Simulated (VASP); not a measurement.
VASP, PAW. Band gap of BaSnO₃ (cubic perovskite) (no spin-orbit coupling).

```
level              band gap (eV)
-----------------  -------------
r2SCAN (own cell)           1.43
HSE06 (PBE cell)            1.96
```

Task: Estimate the band gap from SCAN (PBEsol cell), PBEsol (own cell), PBE (own cell) and from experiment.

Result: 
| Item | Value |
|---|---|
| SCAN (PBEsol cell) | 1.39 eV |
| PBEsol (own cell) | 0.69 eV |
| PBE (own cell) | 0.33 eV |
| measured | 2.95 eV (as given by Hyung Joon Kim et al., Physical Review B (2012), arXiv:1207.0764) |

Only levels that ran to the end are used. Left out are those held back, those with too coarse a band path, GW runs whose mesh misses a band edge, hybrids' fits of cells that aren't cubic and levels without matching references; a question may draw on a part of the rest.

The compound is BaSnO3 in the cubic perovskite structure.
